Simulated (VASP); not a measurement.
Ba3Sm under changes of volume

One of the cells (53.661 Å³/atom); the others are scaled copies at fixed shape and fractional positions:

```xyz
8
Lattice="8.5423 0.0000 0.0000 -4.2711 7.3978 0.0000 0.0000 0.0000 6.7931" Properties=species:S:1:pos:R:3 pbc="T T T"
Sm    4.2711    2.4659    1.6983
Sm    0.0000    4.9319    5.0949
Ba    2.2119    1.2770    5.0949
Ba    6.3304    1.2770    5.0949
Ba    4.2711    4.8438    5.0949
Ba    2.0593    6.1208    1.6983
Ba   -2.0593    6.1208    1.6983
Ba    0.0000    2.5540    1.6983
```

The cell comes from a database or a generator and needn't be the stable form of this composition.

| Item | Value |
| --- | --- |
| Program | VASP 6.6.1 |
| Functional | PBE |
| Potentials or basis | VASP PAW PBE potentials, release 64 (Sm, Ba_sv) |
| Cutoff | 520 eV |
| k mesh | 4 × 4 × 4 |
| Occupations | fermi-dirac, width 0.05 eV |
| Spin | collinear spin, ferromagnetic start |
| Starting moments | [5.0, 5.0, 0.0, 0.0, 0.0, 0.0, 0.0, 0.0] μB |

```csv
volume (Å³/atom),energy over the lowest point (meV/atom),pressure (GPa),moment (μB per cell),largest force (eV/Å)
49.453,38.21,1.6,12.95,0.181
50.505,27.91,1.4,13.00,0.176
51.557,19.33,1.2,13.07,0.172
53.661,6.87,0.7,13.19,0.161
54.713,?,?,?,?
55.766,0.00,0.3,13.31,0.149
```

**Question.** What does the run at 54.713 Å³/atom give?

**Answer.** Energy over the lowest point 2.79 meV/atom; pressure 0.5 GPa; moment 13.25 μB per cell; largest force 0.155 eV/Å.

Worked out: A Birch-Murnaghan fit of order 3 (a polynomial in V^(-2/3)) to the other rows has no minimum within the range. It gives 2.78 meV/atom at 54.713 Å³/atom, against the run's 2.79, and -dE/dV = 0.5 GPa, against 0.5. A straight line through the other rows of the moment, of slope 0.0577 μB per Å³/atom, gives 13.25 μB, against the run's 13.25.

Energies are extrapolated to zero smearing.

Caveats: the magnetic or orbital state may not be the lowest; without U or exact exchange the f levels are misplaced, which can close gaps and shift moments and volumes.

Run times: 6 timed runs behind this (PBE equation of state; inputs of 8 atoms) needed 49 min to 1.7 h of wall time each (median 77 min), on one MPI rank of Intel Xeon Platinum 8259CL (Skylake/Cascade Lake). Launch command: `mpirun -np 1 vasp_std > vasp.out`. The hosts were shared, so the times are rough.
